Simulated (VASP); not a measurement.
# MoPt2 (Immm) in VASP: single point with PBEsol

Aim: the single point of MoPt2 with PBEsol.

Everything below comes from runs of VASP 6.6.1. Logs are shortened: lines on timing, memory, paths and dates and some standing lists are left out, and cuts for length are marked.

### Step 1. The cell of the first run

Symmetry: Immm, No. 71, orthorhombic system. The conventional cell has a = 2.752 Å, b = 3.923 Å, c = 8.265 Å, α = 90.00°, β = 90.00°, γ = 90.00°. Pt (site symmetry mm2) has 7 Pt at 2.70 to 2.79 Å and 5 Mo at 2.75 to 2.78 Å within 3.6 Å. Within 3.6 Å of Mo (site symmetry mmm) lie 10 Pt at 2.75 to 2.78 Å and 2 Mo at 2.75 Å.

### Step 2. Single point, PBEsol

Input file INCAR:

```
SYSTEM = MoPt2
ALGO = Normal ; EDIFF = 1E-6
ENCUT = 500 ; GGA = PS
GGA_COMPAT = .FALSE. ; ISIF = 2
ISMEAR = -1 ; LASPH = .TRUE.
LCHARG = .TRUE. ; LELF = .TRUE.
LREAL = .FALSE. ; LVHAR = .TRUE.
LWAVE = .FALSE. ; NBANDS = 24
NELM = 120 ; PREC = Accurate
SIGMA = 0.05
```

Input file KPOINTS:

```
k-points
0
G
  12 12 12
  0 0 0
```

Input file POSCAR:

```
MoPt2
1.0
   -1.3757766513      1.9617042523      4.1326058239
    1.3757766513     -1.9617042523      4.1326058239
    1.3757766513      1.9617042523     -4.1326058239
Pt Mo
2 1
Direct
    0.3366445881      0.3366445881      0.0000000000
    0.6633554119      0.6633554119      0.0000000000
    0.0000000000      0.0000000000      0.0000000000
```

Potentials or basis: VASP PAW PBE potentials, release 64 (Pt, Mo_sv).

The run is started by

```sh
$ cat potpaw_PBE.64/Pt/POTCAR potpaw_PBE.64/Mo_sv/POTCAR > POTCAR
$ mpirun -np 1 vasp_std > vasp.out
```

OUTCAR:

```text
SYSTEM = MoPt2
   EDIFF = 1E-6
   ENCUT = 500
   GGA = PS
   ISIF = 2
   ISMEAR = -1
   LASPH = .TRUE.
   LREAL = .FALSE.
   NELM = 120
   PREC = Accurate

 ion  position               nearest neighbor table
   1  0.337  0.337  0.000-   2 2.70   3 2.75   3 2.75   3 2.75   3 2.75   3 2.78   2 2.79   2 2.79
                             2 2.79   2 2.79
   2  0.663  0.663  0.000-   1 2.70   3 2.75   3 2.75   3 2.75   3 2.75   3 2.78   1 2.79   1 2.79
                             1 2.79   1 2.79
   3  0.000  0.000  0.000-   2 2.75   2 2.75   2 2.75   1 2.75   2 2.75   1 2.75   1 2.75   1 2.75
                             1 2.78   2 2.78

  LATTYP: Found a body centered orthorhombic cell.
 ALAT       =     2.7515533026
 B/A-ratio  =     1.4258886066
 C/A-ratio  =     3.0038348303

  Lattice vectors:

 A1 = (  -1.3757766513,   1.9617042523,   4.1326058239)
 A2 = (   1.3757766513,  -1.9617042523,   4.1326058239)
 A3 = (   1.3757766513,   1.9617042523,  -4.1326058239)

Analysis of symmetry for initial positions (statically):
=====================================================================
 Subroutine PRICEL returns:
 Original cell was already a primitive cell.

 Routine SETGRP: Setting up the symmetry group for a
 body centered orthorhombic supercell.

 Subroutine GETGRP returns: Found  8 space group operations
 (whereof  8 operations were pure point group operations)
 out of a pool of  8 trial point group operations.

The static configuration has the point symmetry D_2h.

Analysis of symmetry for dynamics (positions and initial velocities):
=====================================================================
 Subroutine PRICEL returns:
 Original cell was already a primitive cell.

 Routine SETGRP: Setting up the symmetry group for a
 body centered orthorhombic supercell.

 Subroutine GETGRP returns: Found  8 space group operations
 (whereof  8 operations were pure point group operations)
 out of a pool of  8 trial point group operations.

The dynamic configuration has the point symmetry D_2h.

 Subroutine INISYM returns: Found  8 space group operations
 (whereof  8 operations are pure point group operations),
 and found     1 'primitive' translations

----------------------------------------------------------------------------------------

                                     Primitive cell

  volume of cell :      44.6134

  direct lattice vectors                    reciprocal lattice vectors
    -1.375776651  1.961704252  4.132605824     0.000000000  0.254880418  0.120989037
     1.375776651 -1.961704252  4.132605824     0.363431084  0.000000000  0.120989037
     1.375776651  1.961704252 -4.132605824     0.363431084  0.254880418  0.000000000

  length of vectors
     4.776973505  4.776973505  4.776973505     0.282138928  0.383041121  0.443898840

  position of ions in fractional coordinates (direct lattice)
     0.336644588  0.336644588  0.000000000
     0.663355412  0.663355412  0.000000000
     0.000000000  0.000000000  0.000000000

  ion indices of the primitive-cell ions
   primitive index   ion index
                 1           1
                 2           2
                 3           3

----------------------------------------------------------------------------------------

 KPOINTS: k-points

Automatic generation of k-mesh.
 Grid dimensions read from file:
 generate k-points for:   12   12   12

 Generating k-lattice:

  Cartesian coordinates                     Fractional coordinates (reciprocal lattice)
     0.000000000  0.021240035  0.010082420     0.083333333  0.000000000  0.000000000
     0.030285924  0.000000000  0.010082420     0.000000000  0.083333333  0.000000000
     0.030285924  0.021240035  0.000000000     0.000000000  0.000000000  0.083333333

  Length of vectors
     0.023511577  0.031920093  0.036991570

  Shift w.r.t. Gamma in fractional coordinates (k-lattice)
     0.000000000  0.000000000  0.000000000

 Subroutine IBZKPT returns following result:
 ===========================================

 Found    280 irreducible k-points:

 Following reciprocal coordinates:
            Coordinates               Weight
  0.000000  0.000000  0.000000      1.000000
  0.083333 -0.000000  0.000000      4.000000
  0.166667 -0.000000  0.000000      4.000000
  0.250000 -0.000000  0.000000      4.000000
  0.333333  0.000000  0.000000      4.000000
  0.416667 -0.000000  0.000000      4.000000
[... 16 lines left out ...]
  0.250000  0.166667  0.000000      8.000000
  0.333333  0.166667  0.000000      8.000000
 [... further k-points ...]
   k-points           NKPTS =    280   k-points in BZ     NKDIM =    280   number of bands    NBANDS=     24
   number of dos      NEDOS =    301   number of ions     NIONS =      3
   total plane-waves  NPLWV =  46656
   dimension x,y,z NGX =    36 NGY =   36 NGZ =   36
   dimension x,y,z NGXF=    72 NGYF=   72 NGZF=   72
   ions per type =               2   1
   NGX,Y,Z   is equivalent  to a cutoff of  12.53, 12.53, 12.53 a.u.
   NGXF,Y,Z  is equivalent  to a cutoff of  25.06, 25.06, 25.06 a.u.
 SYSTEM =  MoPt2
   PREC   = accura    normal or accurate (medium, high low for compatibility)
   ISTART =      0    job   : 0-new  1-cont  2-samecut
   ICHARG =      2    charge: 1-file 2-atom 10-const
   ISPIN  =      1    spin polarized calculation?
   LNONCOLLINEAR =      F non collinear calculations
   LSORBIT =      F    spin-orbit coupling
   LASPH  =      T    aspherical Exc in radial PAW
   ENCUT  =  500.0 eV  36.75 Ry    6.06 a.u.   8.71  8.71  8.71*2*pi/ulx,y,z
   NELM   =    120;   NELMIN=  2; NELMDL= -5     # of ELM steps
   EDIFF  = 0.1E-05   stopping-criterion for ELM
   LREAL  =      F    real-space projection
   EDIFFG = 0.1E-04   stopping-criterion for IOM
   NSW    =      0    number of steps for IOM
   IBRION =     -1    ionic relax: 0-MD 1-quasi-New 2-CG
   NFREE  =      0    steps in history (QN), initial steepest desc. (CG)
   ISIF   =      2    stress and relaxation
   ISYM   =      2    0-nonsym 1-usesym 2-fastsym
   POTIM  = 0.5000    time-step for ionic-motion
   TEBEG  =    0.0;   TEEND  =   0.0 temperature during run
   PSTRESS=    0.0 pullay stress
   NELECT =      34.0000    total number of electrons
   NUPDOWN=      -1.0000    fix difference up-down
   EMIN   =  10.00;   EMAX   =-10.00  energy-range for DOS
   EFERMI =   0.00;   METHOD = LEGACY
   ISMEAR =    -1;   SIGMA  =   0.05  broadening in eV -4-tet -1-fermi 0-gaus
   EFERMI_NEDOS =   21; number of points for ismear=-14 and -15
   IALGO  =     38    algorithm
   IMIX   =      4    mixing-type and parameters
     AMIX     =   0.40;   BMIX     =  1.00
     AMIX_MAG =   1.60;   BMIX_MAG =  1.00
  volume/ion in A,a.u.               =      14.87       100.36
  Fermi-wavevector in a.u.,A,eV,Ry     =   1.495361  2.825822 30.424041  2.236104
  Thomas-Fermi vector in A             =   2.607515
   LORBIT       =      0    0 simple, 1 ext, 2 COOP (PROOUT), +10 PAW based schemes
   GGA     = PS    functional components
   LHFCALC =     F    Hartree Fock is set to
   AEXX    =    0.0000 exact exchange contribution
   IVDW    =     0    specifies the selected vdW correction
   LEPSILON=     F    determine dielectric tensor
   LRPA    =     F    only Hartree local field effects (RPA)
 non-spin polarized calculation
  energy-cutoff  :      500.00
  volume of cell :       44.61
 maximum number of plane-waves:      1148
   NGX = 17   NGY = 17   NGZ = 17

 number of electron      34.0000000 magnetization

 Free energy of the ion-electron system (eV)
  ---------------------------------------------------
  ext. energy  EPLUGINS =         0.00000000
  ---------------------------------------------------
  free energy    TOTEN  =       -26.91359761 eV

  energy without entropy =      -26.89878562  energy(sigma->0) =      -26.90619162

 E-fermi :  12.2873     XC(G=0): -13.7532

 val. band max:       12.2801862499   @ k =  -0.0833   0.2500   0.0833
 cond. band min:      12.2919997048   @ k =  -0.2500   0.2500   0.1667
 fundamental gap:      0.0118134550
 Fermi energy:        12.2872944347

 k-point     1 :       0.0000    0.0000    0.0000
  band No.  band energies     occupation
      1     -49.1088      2.00000
      2     -23.2822      2.00000
      3     -23.2255      2.00000
      4     -22.6687      2.00000
      5       2.3398      2.00000
      6       5.9533      2.00000
[... 16 lines left out ...]
     23      21.7493      0.00000
     24      22.0789      0.00000

 k-point     2 :       0.0833   -0.0000    0.0000
  band No.  band energies     occupation
      1     -49.1087      2.00000
      2     -23.2820      2.00000
      3     -23.2274      2.00000
      4     -22.6687      2.00000
      5       2.4544      2.00000
      6       5.9112      2.00000
[... 16 lines left out ...]
     23      20.1774      0.00000
     24      21.2839      0.00000

 k-point     3 :       0.1667   -0.0000    0.0000
  band No.  band energies     occupation
      1     -49.1083      2.00000
      2     -23.2813      2.00000
      3     -23.2324      2.00000
      4     -22.6688      2.00000
      5       2.7862      2.00000
      6       5.7927      2.00000
[... 16 lines left out ...]
     23      18.9543      0.00000
     24      20.8250      0.00000
[... 514 lines left out ...]
 k-point    23 :       0.2500    0.1667    0.0000
  band No.  band energies     occupation
      1     -49.0824      2.00000
      2     -23.2570      2.00000
      3     -23.2126      2.00000
      4     -22.8965      2.00000
      5       4.2076      2.00000
      6       5.9443      2.00000
[... 16 lines left out ...]
     23      20.1250      0.00000
     24      23.0924      0.00000

 k-point    24 :       0.3333    0.1667    0.0000
  band No.  band energies     occupation
      1     -49.0820      2.00000
      2     -23.2565      2.00000
      3     -23.2185      2.00000
      4     -22.8962      2.00000
      5       4.7784      2.00000
      6       5.7091      2.00000
[... 16 lines left out ...]
     23      20.0285      0.00000
     24      23.9158      0.00000

 [... further k-points ...]

------------------------ aborting loop because EDIFF is reached ----------------------------------------

  FORCE on cell =-STRESS in cart. coord.  units (eV):
  Direction    XX          YY          ZZ          XY          YZ          ZX
  --------------------------------------------------------------------------------------
  -------------------------------------------------------------------------------------
  Total       -0.0249255     -0.0273567     -0.0284519      0.0000000      0.0000000      0.0000000
  in kB       -0.8951350     -0.9824456     -1.0217783      0.0000000      0.0000000      0.0000000
  external PRESSURE =      -0.9664529 kB  Pullay stress =       0.0000000 kB

 VOLUME and BASIS-vectors are now :
 -----------------------------------------------------------------------------
  energy-cutoff  :      500.00
  volume of cell :       44.61
      direct lattice vectors                 reciprocal lattice vectors
    -1.375776651  1.961704252  4.132605824     0.000000000  0.254880418  0.120989037
     1.375776651 -1.961704252  4.132605824     0.363431084  0.000000000  0.120989037
     1.375776651  1.961704252 -4.132605824     0.363431084  0.254880418  0.000000000

 POSITION                                       TOTAL-FORCE (eV/Angst)
 -----------------------------------------------------------------------------------
      0.00000      0.00000      2.78244         0.000000     -0.000000     -0.002650
      0.00000      0.00000      5.48277        -0.000000     -0.000000      0.002650
      0.00000      0.00000      0.00000        -0.000000      0.000000      0.000000
 -----------------------------------------------------------------------------------
    total drift:                               -0.000000      0.000000      0.000000

  FREE ENERGIE OF THE ION-ELECTRON SYSTEM (eV)
  ---------------------------------------------------
  free  energy   TOTEN  =       -26.9135976075 eV

  energy  without entropy=      -26.8987856240  energy(sigma->0) =      -26.90619162
```

Wall time 11 min (1 thread of Intel Xeon 8259CL, shared host); peak memory 0.41 GiB.

What came out:

```
Free energy            : -26.9136 eV
Pressure               : -0.1 GPa
Band gap on the k mesh : zero (band 17 reaches 13.18 eV, above the bottom of band 18 at 11.02 eV)
```

Forces on the atoms (eV/Å):
```
Pt   0.000  0.000 -0.003
Pt   0.000  0.000  0.003
Mo   0.000  0.000  0.000
```

Levels at points of the mesh, in eV from the Fermi level:
```csv
k point,band 14,band 15,band 16,band 17,band 18,band 19,band 20,band 21
"(0.00, 0.00, 0.00)",-2.35,-2.11,-2.08,-1.15,-0.78,1.00,1.99,4.25
"(0.50, 0.00, 0.00)",-2.31,-2.11,-1.44,-0.93,-0.25,0.84,1.39,1.80
"(0.00, 0.50, 0.00)",-1.51,0.07,0.61,0.66,1.51,1.83,2.04,2.30
"(0.50, 0.50, 0.00)",-2.55,-0.49,-0.49,-0.26,0.57,1.11,2.83,5.22
"(0.50, 0.50, 0.50)",-2.13,-2.03,-1.74,-0.80,1.59,1.68,1.85,2.00
```

Caveat: the PAW data sets were made with another functional, which shifts forces and pressure a little; spin-orbit coupling is left out, which moves the levels of the heavy elements.
